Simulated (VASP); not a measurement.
# MoP: how cutoff and mesh change the relaxed cell, part 2 of 2

How far does the relaxed cell of MoP depend on cutoff and k mesh? The starting structure is a measured crystal structure from the Crystallography Open Database. The first relaxation on each setting starts from this cell expanded by 3 % in volume.

VASP 6.6.1.

Results so far: reference 14.15 Å³ an atom; a cutoff of 260 eV 14.04 Å³ an atom; a 7×7×3 mesh 14.15 Å³ an atom.

### 5. Relaxation with a cutoff of 600 eV

Level of this step: PBEsol, spin-polarised from an antiferromagnetic start; plane waves and PAW (Mo_sv, P) (VASP).

Against step 2 the input has ENCUT = 600. This run starts from the cell of an earlier relaxation, which isn't shown; the restart sets up the plane waves anew.

Contents of INCAR:

```
SYSTEM = MoP
PREC = Accurate
ENCUT = 600
EDIFF = 1E-06
NELM = 100
ISMEAR = 0
SIGMA = 0.05
LREAL = .FALSE.
ALGO = Normal
GGA = PS
NBANDS = 27
ISPIN = 2
MAGMOM = 1 -1 0 0
LASPH = .TRUE.
LMAXMIX = 4
LORBIT = 11
LWAVE = .FALSE.
LCHARG = .FALSE.
KPAR = 8
IBRION = 2
NSW = 50
ISIF = 3
EDIFFG = -0.006
```

Contents of POSCAR:

```
MoP
1.0
    3.2078834645      0.0000000000      0.0000000000
   -1.6039417323      2.7781085727      0.0000000000
    0.0000000000      0.0000000000      6.3495191038
Mo P
2 2
Direct
    0.0000000000      0.0000000000      0.0000000000
    0.0000000000      0.0000000000      0.5000000000
    0.3333333333      0.6666666667      0.2500000000
    0.3333333333      0.6666666667      0.7500000000
```

Contents of KPOINTS:

```
Automatic mesh
0
Gamma
12 12 6
0 0 0
```

PAW data sets: Mo_sv and P (PBE family, release 64).

The run is started by

```console
> mpirun -np 8 vasp_std
```

Output:

```text
[... set-up lines as in an earlier step ...]
 entering main loop
       N       E                     dE             d eps       ncg     rms          rms(c)
DAV:   1     0.352051894456E+03    0.35205E+03   -0.22973E+04  8224   0.156E+03
DAV:   2    -0.266631010329E+02   -0.37871E+03   -0.37014E+03  9149   0.423E+02
DAV:   3    -0.398111773383E+02   -0.13148E+02   -0.12901E+02 10286   0.719E+01
DAV:   4    -0.399729529536E+02   -0.16178E+00   -0.16121E+00  9737   0.754E+00
[...]
DAV:  12    -0.380999707414E+02   -0.61070E-05   -0.24880E-05  9047   0.314E-02    0.305E-02
DAV:  13    -0.380999741063E+02   -0.33649E-05   -0.11396E-05  9019   0.199E-02    0.116E-02
DAV:  14    -0.380999739216E+02    0.18470E-06   -0.66624E-07  4679   0.603E-03
   1 F= -.38099974E+02 E0= -.38098971E+02  d E =-.381000E+02  mag=     0.0000
[...]
reached required accuracy - stopping structural energy minimisation
```

It took 21 s on 8 MPI ranks of AMD EPYC 9R45, shared host; peak memory 2.9 GiB; 2.7 min of CPU time.

From OUTCAR (step 5):

```text
  Total       -0.0006548     -0.0006548      0.0081441      0.0000000      0.0000000      0.0000000
  in kB       -0.0185412     -0.0185412      0.2305912      0.0000000      0.0000000      0.0000000
  external PRESSURE =       0.0645029 kB  Pullay stress =       0.0000000 kB

 POSITION                                       TOTAL-FORCE (eV/Angst)
 -----------------------------------------------------------------------------------
      0.00000      0.00000      0.00000         0.000000      0.000000      0.000000
      0.00000      0.00000      3.17476         0.000000     -0.000000     -0.000000
     -0.00000      1.85207      1.58738        -0.000000      0.000000      0.000000
     -0.00000      1.85207      4.76214         0.000000      0.000000      0.000000
 -----------------------------------------------------------------------------------
    total drift:                                0.000000     -0.000000      0.000000

  FREE ENERGIE OF THE ION-ELECTRON SYSTEM (eV)
  ---------------------------------------------------
  free  energy   TOTEN  =       -38.0999739216 eV

  energy  without entropy=      -38.0979674874  energy(sigma->0) =      -38.09897070

[... 3 parts as in an earlier step ...]

[... 2 further parts left out ...]
[key lines of the parts left out:]
E-fermi :  12.0557
```

With a cutoff of 600 eV the cell ends at 14.146 Å³ an atom, -0.01 % from the reference; the bulk modulus is 233.3 GPa against 233.1 GPa.

### 6. Relaxation with an 18×18×8 mesh

Against step 2 the input has an 18×18×8 mesh. This run starts from the cell of an earlier relaxation, which isn't shown; the restart sets up the plane waves anew.

INCAR: that of step 5 with these lines changed.

```diff
@@ -2,3 +2,3 @@
 PREC = Accurate
-ENCUT = 600
+ENCUT = 450
 EDIFF = 1E-06
```

Contents of POSCAR:

```
MoP
1.0
    3.2068857748      0.0000000000      0.0000000000
   -1.6034428874      2.7772445480      0.0000000000
    0.0000000000      0.0000000000      6.3529821652
Mo P
2 2
Direct
    0.0000000000      0.0000000000      0.0000000000
    0.0000000000      0.0000000000      0.5000000000
    0.3333333333      0.6666666667      0.2500000000
    0.3333333333      0.6666666667      0.7500000000
```

Contents of KPOINTS:

```
Automatic mesh
0
Gamma
18 18 8
0 0 0
```

The run is started by

```console
> mpirun -np 8 vasp_std
```

Output:

```text
[... set-up lines as in an earlier step ...]
 entering main loop
       N       E                     dE             d eps       ncg     rms          rms(c)
DAV:   1     0.293675505967E+03    0.29368E+03   -0.19681E+04 20212   0.125E+03
DAV:   2    -0.293185401852E+02   -0.32299E+03   -0.31565E+03 22492   0.377E+02
DAV:   3    -0.398587077266E+02   -0.10540E+02   -0.10324E+02 25168   0.624E+01
DAV:   4    -0.399760936999E+02   -0.11739E+00   -0.11704E+00 23653   0.633E+00
[...]
DAV:  12    -0.381023565032E+02   -0.58120E-05   -0.26847E-05 22005   0.322E-02    0.309E-02
DAV:  13    -0.381023598729E+02   -0.33698E-05   -0.12187E-05 22080   0.203E-02    0.124E-02
DAV:  14    -0.381023596128E+02    0.26018E-06   -0.73721E-07 11675   0.613E-03
   1 F= -.38102360E+02 E0= -.38101249E+02  d E =-.381024E+02  mag=     0.0000
[...]
reached required accuracy - stopping structural energy minimisation
```

Run time: 27 s. Hardware: 8 MPI ranks; peak memory 3.4 GiB; 3.5 min of CPU time.

OUTCAR, selected parts (step 6):

```text
  Total       -0.0082027     -0.0082027     -0.0134417      0.0000000      0.0000000      0.0000000
  in kB       -0.2322699     -0.2322699     -0.3806191      0.0000000      0.0000000      0.0000000
  external PRESSURE =      -0.2817196 kB  Pullay stress =       0.0000000 kB

 POSITION                                       TOTAL-FORCE (eV/Angst)
 -----------------------------------------------------------------------------------
      0.00000      0.00000      0.00000         0.000000      0.000000     -0.000000
      0.00000      0.00000      3.17649         0.000000     -0.000000     -0.000000
     -0.00000      1.85150      1.58825         0.000000      0.000000      0.000000
     -0.00000      1.85150      4.76474         0.000000      0.000000      0.000000
 -----------------------------------------------------------------------------------
    total drift:                                0.000000     -0.000000      0.000000

  FREE ENERGIE OF THE ION-ELECTRON SYSTEM (eV)
  ---------------------------------------------------
  free  energy   TOTEN  =       -38.1023596128 eV

  energy  without entropy=      -38.1001378975  energy(sigma->0) =      -38.10124876

[... 2 parts as in an earlier step ...]

[... 3 further parts left out ...]
[key lines of the parts left out:]
E-fermi :  12.0328
```

With an 18×18×8 mesh the cell ends at 14.145 Å³ an atom, -0.01 % from the reference; the bulk modulus is 232.4 GPa against 233.1 GPa.

### 7. Comparison

```csv
run,volume (Å³/atom),change (%),bulk modulus (GPa),pressure left (GPa),core minutes
reference,14.147,-,233.1,-0.03,12.1
a cutoff of 260 eV,14.039,-0.77,237.8,0.0,7.31
a 7×7×3 mesh,14.149,0.01,233.4,-0.05,4.29
a cutoff of 600 eV,14.146,-0.01,233.3,0.01,17.2
an 18×18×8 mesh,14.145,-0.01,232.4,-0.03,21.9
```

Core minutes are wall time times ranks, summed over the relaxations behind a row (those for a bulk modulus apart), on shared hosts.

### 8. What came out

```
volume of the reference                          : 14.15 Å³/atom
volume against the reference, a cutoff of 260 eV : -0.77 %
volume against the reference, a 7×7×3 mesh       : +0.01 %
volume against the reference, a cutoff of 600 eV : -0.01 %
volume against the reference, an 18×18×8 mesh    : -0.01 %
```

The volume moves most with a cutoff of 260 eV: -0.77 % against the reference (450 eV, 12×12×6 mesh). On finer settings it changes by -0.01 % with a cutoff of 600 eV and -0.01 % with an 18×18×8 mesh. The relaxations stop with up to 0.05 GPa left, which at the bulk modulus found here is 0.02 % of the volume, and more along a soft axis. That understates it: a restart alone still moved the volume by up to 0.3 %. A cell that shrinks at the lower cutoff is the usual mark of Pulay stress, the error that a plane-wave basis makes when it is kept while the volume changes. The bulk modulus is more sensitive: it changes by +2.0 % with a cutoff of 260 eV. Further runs on this material are not shown.

[Lines on the potential files, build, host, timing and source positions are cut from VASP's logs without a mark.]

[Logs are printed without paths, hosts, clocks, repeated set-up lines and the standing remarks that a program may print on its own settings, such as how far it seeks lower states.]

[Hosts, paths, dates, database ids (printed as entryN), source tags and the programs' standing remarks are cut or masked in the printed files.]
